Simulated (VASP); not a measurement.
# Si32Mo (a cell with a defect) in VASP: single point with PBE0

Aim: the single point of Si32Mo (a cell with a defect) with PBE0.

Everything below comes from runs of VASP 6.6.1. Logs are shortened: lines on timing, memory, paths and dates and some standing lists are left out, and cuts for length are marked.

## (1) The cell of the first run

The cell holds a defect, 33 atoms: a = 9.474 Å, b = 9.474 Å, c = 9.474 Å, α = 109.47°, β = 109.47°, γ = 109.47°.

## (2) Single point, PBE0

POSCAR

```
Si32Mo
1.0
   -5.4697269702      5.4697269702      5.4697269702
    5.4697269702     -5.4697269702      5.4697269702
    5.4697269702      5.4697269702     -5.4697269702
Si Mo
32 1
Direct
    0.0000000000      0.0000000000      0.2500000000
    0.0000000000      0.2500000000      0.0000000000
    0.0000000000      0.5000000000      0.7500000000
    0.0000000000      0.7500000000      0.5000000000
    0.2500000000      0.0000000000      0.0000000000
    0.2500000000      0.2500000000      0.7500000000
    0.2500000000      0.5000000000      0.5000000000
    0.2500000000      0.7500000000      0.2500000000
    0.5000000000      0.0000000000      0.7500000000
    0.5000000000      0.2500000000      0.5000000000
    0.5000000000      0.5000000000      0.2500000000
    0.5000000000      0.7500000000      0.0000000000
    0.7500000000      0.0000000000      0.5000000000
    0.7500000000      0.2500000000      0.2500000000
    0.7500000000      0.5000000000      0.0000000000
    0.7500000000      0.7500000000      0.7500000000
    0.0000000000      0.0000000000      0.5000000000
    0.0000000000      0.2500000000      0.2500000000
    0.0000000000      0.5000000000      0.0000000000
    0.0000000000      0.7500000000      0.7500000000
    0.2500000000      0.0000000000      0.2500000000
    0.2500000000      0.2500000000      0.0000000000
    0.2500000000      0.5000000000      0.7500000000
    0.2500000000      0.7500000000      0.5000000000
    0.5000000000      0.0000000000      0.0000000000
    0.5000000000      0.2500000000      0.7500000000
    0.5000000000      0.5000000000      0.5000000000
    0.5000000000      0.7500000000      0.2500000000
    0.7500000000      0.0000000000      0.7500000000
    0.7500000000      0.2500000000      0.5000000000
    0.7500000000      0.5000000000      0.2500000000
    0.7500000000      0.7500000000      0.0000000000
    0.5000000000      0.0000000000      0.5000000000
```

INCAR.step1

```
PREC     = Accurate       # precision mode
ENCUT    = 400            # plane-wave cutoff, eV
EDIFF    = 1E-5           # SCF threshold, eV
ISMEAR   = -1             # smearing method
SIGMA    = 0.01           # smearing width, eV
LREAL    = Auto         
LASPH    = T              # aspherical terms in the spheres
NELM     = 120            # most SCF steps
ALGO     = Normal         # electronic algorithm
ISIF     = 2              # what is computed and relaxed
LWAVE    = T              # write WAVECAR
LCHARG   = F              # write CHGCAR
NBANDS   = 93             # bands
GGA      = PE             # functional
GGA_COMPAT= F
```

INCAR.step2

```
PREC     = Accurate       # precision mode
ENCUT    = 400            # plane-wave cutoff, eV
EDIFF    = 1E-6           # SCF threshold, eV
ISMEAR   = -1             # smearing method
SIGMA    = 0.01           # smearing width, eV
LREAL    = Auto         
LASPH    = T              # aspherical terms in the spheres
NELM     = 120            # most SCF steps
ALGO     = Normal         # electronic algorithm
ISIF     = 2              # what is computed and relaxed
LWAVE    = F              # write WAVECAR
LCHARG   = F              # write CHGCAR
GGA      = PE             # functional
LHFCALC  = T              # exact exchange
AEXX     = 0.25           # exact-exchange fraction
PRECFOCK = Fast         
NBANDS   = 93             # bands
ISTART   = 1            
GGA_COMPAT= F
```

KPOINTS

```
Automatic mesh
0
Gamma
  1 1 1
  0.25 0.25 0.25
```

Potentials or basis: VASP PAW PBE potentials, release 64 (Si, Mo_sv).

On the command line:

```
cat potpaw_PBE.64/Si/POTCAR potpaw_PBE.64/Mo_sv/POTCAR > POTCAR
cp INCAR.step1 INCAR
mpirun -np 1 vasp_std > vasp.out
cp INCAR.step2 INCAR
mpirun -np 1 vasp_std > vasp.out
```

OUTCAR:

```text
PREC = Accurate
   ENCUT = 400
   EDIFF = 1E-6
   ISMEAR = -1
   LREAL = Auto
   LASPH = T
   NELM = 120
   ISIF = 2
   GGA = PE
   LHFCALC = T
   AEXX = 0.25
   PRECFOCK = Fast
   ISTART = 1

 ion  position               nearest neighbor table
   1  0.000  0.000  0.250-  17 2.37  18 2.37  21 2.37  32 2.37
   2  0.000  0.250  0.000-  18 2.37  19 2.37  22 2.37  29 2.37
   3  0.000  0.500  0.750-  19 2.37  20 2.37  23 2.37  30 2.37
   4  0.000  0.750  0.500-  17 2.37  20 2.37  24 2.37  31 2.37
   5  0.250  0.000  0.000-  20 2.37  21 2.37  22 2.37  25 2.37
   6  0.250  0.250  0.750-  17 2.37  22 2.37  23 2.37  26 2.37
   7  0.250  0.500  0.500-  18 2.37  23 2.37  24 2.37  27 2.37
   8  0.250  0.750  0.250-  19 2.37  21 2.37  24 2.37  28 2.37  33 2.37
   9  0.500  0.000  0.750-  24 2.37  25 2.37  26 2.37  29 2.37  33 2.37
  10  0.500  0.250  0.500-  21 2.37  26 2.37  27 2.37  30 2.37  33 2.37
  11  0.500  0.500  0.250-  22 2.37  27 2.37  28 2.37  31 2.37
  12  0.500  0.750  0.000-  23 2.37  25 2.37  28 2.37  32 2.37
  13  0.750  0.000  0.500-  17 2.37  28 2.37  29 2.37  30 2.37  33 2.37
  14  0.750  0.250  0.250-  18 2.37  25 2.37  30 2.37  31 2.37
  15  0.750  0.500  0.000-  19 2.37  26 2.37  31 2.37  32 2.37
  16  0.750  0.750  0.750-  20 2.37  27 2.37  29 2.37  32 2.37
  17  0.000  0.000  0.500-   1 2.37   4 2.37   6 2.37  13 2.37
  18  0.000  0.250  0.250-   1 2.37   2 2.37   7 2.37  14 2.37
  19  0.000  0.500  0.000-   2 2.37   3 2.37   8 2.37  15 2.37
  20  0.000  0.750  0.750-   3 2.37   4 2.37   5 2.37  16 2.37
  21  0.250  0.000  0.250-   1 2.37   5 2.37   8 2.37  10 2.37  33 2.73
  22  0.250  0.250  0.000-   2 2.37   5 2.37   6 2.37  11 2.37
  23  0.250  0.500  0.750-   3 2.37   6 2.37   7 2.37  12 2.37
  24  0.250  0.750  0.500-   4 2.37   7 2.37   8 2.37   9 2.37  33 2.73
  25  0.500  0.000  0.000-   5 2.37   9 2.37  12 2.37  14 2.37
  26  0.500  0.250  0.750-   6 2.37   9 2.37  10 2.37  15 2.37  33 2.73
  27  0.500  0.500  0.500-   7 2.37  10 2.37  11 2.37  16 2.37
  28  0.500  0.750  0.250-   8 2.37  11 2.37  12 2.37  13 2.37  33 2.73
  29  0.750  0.000  0.750-   2 2.37   9 2.37  13 2.37  16 2.37  33 2.73
  30  0.750  0.250  0.500-   3 2.37  10 2.37  13 2.37  14 2.37  33 2.73
  31  0.750  0.500  0.250-   4 2.37  11 2.37  14 2.37  15 2.37
  32  0.750  0.750  0.000-   1 2.37  12 2.37  15 2.37  16 2.37
  33  0.500  0.000  0.500-   8 2.37   9 2.37  10 2.37  13 2.37  21 2.73  24 2.73  26 2.73  28 2.73
                            29 2.73  30 2.73

  LATTYP: Found a body centered cubic cell.
 ALAT       =    10.9394539404

  Lattice vectors:

 A1 = (  -5.4697269702,   5.4697269702,   5.4697269702)
 A2 = (   5.4697269702,  -5.4697269702,   5.4697269702)
 A3 = (   5.4697269702,   5.4697269702,  -5.4697269702)

Analysis of symmetry for initial positions (statically):
=====================================================================
 Subroutine PRICEL returns:
 Original cell was already a primitive cell.

 Routine SETGRP: Setting up the symmetry group for a
 body centered cubic supercell.

 Subroutine GETGRP returns: Found 24 space group operations
 (whereof  8 operations were pure point group operations)
 out of a pool of 48 trial point group operations.

The static configuration has the point symmetry D_2d.
 The point group associated with its full space group is T_d .

Analysis of symmetry for dynamics (positions and initial velocities):
=====================================================================
 Subroutine PRICEL returns:
 Original cell was already a primitive cell.

 Routine SETGRP: Setting up the symmetry group for a
 body centered cubic supercell.

 Subroutine GETGRP returns: Found 24 space group operations
 (whereof  8 operations were pure point group operations)
 out of a pool of 48 trial point group operations.

The dynamic configuration has the point symmetry D_2d.
 The point group associated with its full space group is T_d .

 Subroutine INISYM returns: Found 24 space group operations
 (whereof  8 operations are pure point group operations),
 and found     1 'primitive' translations

----------------------------------------------------------------------------------------

                                     Primitive cell

  volume of cell :     654.5713

[... 91 lines left out ...]
     0.091412241  0.000000000  0.091412241     0.000000000  1.000000000  0.000000000
     0.091412241  0.091412241  0.000000000     0.000000000  0.000000000  1.000000000

  Length of vectors
     0.129276431  0.129276431  0.129276431

  Shift w.r.t. Gamma in fractional coordinates (k-lattice)
     0.250000000  0.250000000  0.250000000

 Subroutine IBZKPT returns following result:
 ===========================================

 Found      1 irreducible k-points:

 Following reciprocal coordinates:
            Coordinates               Weight
  0.250000  0.250000  0.250000      2.000000
   k-points           NKPTS =      1   k-points in BZ     NKDIM =      2   number of bands    NBANDS=     93
   number of dos      NEDOS =    301   number of ions     NIONS =     33
   total plane-waves  NPLWV = 262144
   dimension x,y,z NGX =    64 NGY =   64 NGZ =   64
   dimension x,y,z NGXF=   128 NGYF=  128 NGZF=  128
   ions per type =              32   1
   NGX,Y,Z   is equivalent  to a cutoff of  11.23, 11.23, 11.23 a.u.
   NGXF,Y,Z  is equivalent  to a cutoff of  22.46, 22.46, 22.46 a.u.
 SYSTEM =  unknown system
   PREC   = accura    normal or accurate (medium, high low for compatibility)
   ISTART =      1    job   : 0-new  1-cont  2-samecut
   ICHARG =      0    charge: 1-file 2-atom 10-const
   ISPIN  =      1    spin polarized calculation?
   LNONCOLLINEAR =      F non collinear calculations
   LSORBIT =      F    spin-orbit coupling
   LASPH  =      T    aspherical Exc in radial PAW
   ENCUT  =  400.0 eV  29.40 Ry    5.42 a.u.  15.45 15.45 15.45*2*pi/ulx,y,z
   NELM   =    120;   NELMIN=  2; NELMDL=  0     # of ELM steps
   EDIFF  = 0.1E-05   stopping-criterion for ELM
   LREAL  =      T    real-space projection
   EDIFFG = 0.1E-04   stopping-criterion for IOM
   NSW    =      0    number of steps for IOM
   IBRION =     -1    ionic relax: 0-MD 1-quasi-New 2-CG
   NFREE  =      0    steps in history (QN), initial steepest desc. (CG)
   ISIF   =      2    stress and relaxation
   ISYM   =      3    0-nonsym 1-usesym 2-fastsym
   POTIM  = 0.5000    time-step for ionic-motion
   TEBEG  =    0.0;   TEEND  =   0.0 temperature during run
   PSTRESS=    0.0 pullay stress
   NELECT =     142.0000    total number of electrons
   NUPDOWN=      -1.0000    fix difference up-down
   EMIN   =  10.00;   EMAX   =-10.00  energy-range for DOS
   EFERMI =   0.00;   METHOD = LEGACY
   ISMEAR =    -1;   SIGMA  =   0.01  broadening in eV -4-tet -1-fermi 0-gaus
   EFERMI_NEDOS =   21; number of points for ismear=-14 and -15
   IALGO  =     38    algorithm
   IMIX   =      1    mixing-type and parameters
     AMIX     =   0.40;   BMIX     =  1.00
     AMIX_MAG =   1.60;   BMIX_MAG =  1.00
  volume/ion in A,a.u.               =      19.84       133.86
  Fermi-wavevector in a.u.,A,eV,Ry     =   0.983676  1.858878 13.165242  0.967618
  Thomas-Fermi vector in A             =   2.114852
   LORBIT       =      0    0 simple, 1 ext, 2 COOP (PROOUT), +10 PAW based schemes
   GGA     = PE    functional components
   LHFCALC =     T    Hartree Fock is set to
   PRECFOCK=fast      Normal, Fast or Accurate (Low or Medium for compatibility)
   ENCUT4O =  -1.0   cutoff for four orbital integrals eV
   NKREDX  =     1    reduce k-point grid by
   NKREDY  =     1    reduce k-point grid by
   NKREDZ  =     1    reduce k-point grid by
   AEXX    =    0.2500 exact exchange contribution
   HFSCREEN=    0.0000 screening length (either q_TF or 0.3 A-1)
   HFSCREENC=   0.0000 screening length for correlation (either q_TF or 0.3 A-1)
   ENCUTFOCK=  -1.0 apply spherical cutoff to Coloumb kernel
   IVDW    =     0    specifies the selected vdW correction
   LEPSILON=     F    determine dielectric tensor
   LRPA    =     F    only Hartree local field effects (RPA)
 non-spin polarized calculation
  energy-cutoff  :      400.00
  volume of cell :      654.57
 maximum number of plane-waves:     11872
 NGX is ok and might be reduce to    64
  NGX = 32; NGY = 32; NGZ = 32

 number of electron     141.9999970 magnetization

 Free energy of the ion-electron system (eV)
  ---------------------------------------------------
  ext. energy  EPLUGINS =         0.00000000
  ---------------------------------------------------
  free energy    TOTEN  =      -227.74484946 eV

  energy without entropy =     -227.74484946  energy(sigma->0) =     -227.74484946

 E-fermi :   5.8176     XC(G=0):  -7.5311

 val. band max:        5.4028969465   @ k =   0.2500   0.2500   0.2500
 cond. band min:       7.5277946845   @ k =   0.2500   0.2500   0.2500
 fundamental gap:      2.1248977380
 Fermi energy:         5.8175556245

 k-point     1 :       0.2500    0.2500    0.2500
  band No.  band energies     occupation
      1     -58.6626      2.00000
      2     -31.5648      2.00000
      3     -31.5648      2.00000
      4     -31.5648      2.00000
      5      -7.4235      2.00000
      6      -7.0978      2.00000
[... 75 lines left out ...]
     82       8.4548      0.00000
     83       8.4548      0.00000
 [bands above 83 left out]

------------------------ aborting loop because EDIFF is reached ----------------------------------------

  FORCE on cell =-STRESS in cart. coord.  units (eV):
  Direction    XX          YY          ZZ          XY          YZ          ZX
  --------------------------------------------------------------------------------------
  -------------------------------------------------------------------------------------
  Total       -3.8092101     -3.8092101     -3.8092101     -0.0000000      0.0000000     -0.0000000
  in kB       -9.3237061     -9.3237061     -9.3237061     -0.0000000      0.0000000     -0.0000000
  external PRESSURE =      -9.3237061 kB  Pullay stress =       0.0000000 kB

 VOLUME and BASIS-vectors are now :
 -----------------------------------------------------------------------------
  energy-cutoff  :      400.00
  volume of cell :      654.57
      direct lattice vectors                 reciprocal lattice vectors
    -5.469726970  5.469726970  5.469726970     0.000000000  0.091412241  0.091412241
     5.469726970 -5.469726970  5.469726970     0.091412241  0.000000000  0.091412241
     5.469726970  5.469726970 -5.469726970     0.091412241  0.091412241  0.000000000

 POSITION                                       TOTAL-FORCE (eV/Angst)
 -----------------------------------------------------------------------------------
      1.36743      1.36743     -1.36743         0.001549      0.168116     -0.001549
      1.36743     -1.36743      1.36743         0.001549     -0.168116      0.001549
      6.83716      1.36743     -1.36743         0.001549      0.001549     -0.168116
      6.83716     -1.36743      1.36743         0.001549     -0.001549      0.168116
     -1.36743      1.36743      1.36743        -0.001549      0.168116      0.001549
      4.10230      4.10230     -1.36743        -0.168116     -0.001549     -0.001549
[... 25 lines left out ...]
      0.00000      0.00000      8.20459         0.000000     -0.000000     -0.000000
      0.00000      5.46973      0.00000         0.000000     -0.000000     -0.000000
 -----------------------------------------------------------------------------------
    total drift:                               -0.000030     -0.000002     -0.000021

  FREE ENERGIE OF THE ION-ELECTRON SYSTEM (eV)
  ---------------------------------------------------
  free  energy   TOTEN  =      -227.7448494616 eV

  energy  without entropy=     -227.7448494616  energy(sigma->0) =     -227.74484946
```

It took 16 min on 1 thread of Oxide Virtual Turin-like, shared host; peak memory 0.6 GiB.

What came out:

| Item | Value |
| --- | --- |
| Free energy | -227.7448 eV |
| Pressure | -0.9 GPa |
| Largest force | 1.534 eV/Å |
| Band gap on the k mesh | 2.12 eV |

Forces on the atoms (eV/Å):
```
Si   0.002  0.168 -0.002
Si   0.002 -0.168  0.002
Si   0.002  0.002 -0.168
Si   0.002 -0.002  0.168
Si  -0.002  0.168  0.002
Si  -0.168 -0.002 -0.002
Si  -0.002  0.002  0.168
Si  -0.886 -0.886 -0.886
Si   0.886  0.886 -0.886
Si   0.886 -0.886  0.886
Si   0.168  0.002 -0.002
Si   0.168 -0.002  0.002
Si  -0.886  0.886  0.886
Si  -0.002 -0.002 -0.168
Si  -0.168  0.002  0.002
Si  -0.002 -0.168 -0.002
Si   0.071 -0.071 -0.071
Si   0.000  0.000  0.000
Si   0.071  0.071  0.071
Si   0.000  0.000  0.000
Si   0.000 -0.411  0.000
Si   0.000  0.000  0.000
Si   0.000  0.000  0.000
Si   0.000  0.000 -0.411
Si  -0.071 -0.071  0.071
Si   0.411  0.000  0.000
Si  -0.071  0.071 -0.071
Si  -0.411  0.000  0.000
Si   0.000  0.411  0.000
Si   0.000  0.000  0.411
Si   0.000  0.000  0.000
Si   0.000  0.000  0.000
Mo   0.000  0.000  0.000
```

Caveat: the k points lie up to 0.81 Å⁻¹ apart; the PAW data sets were made with another functional, which shifts forces and pressure a little.
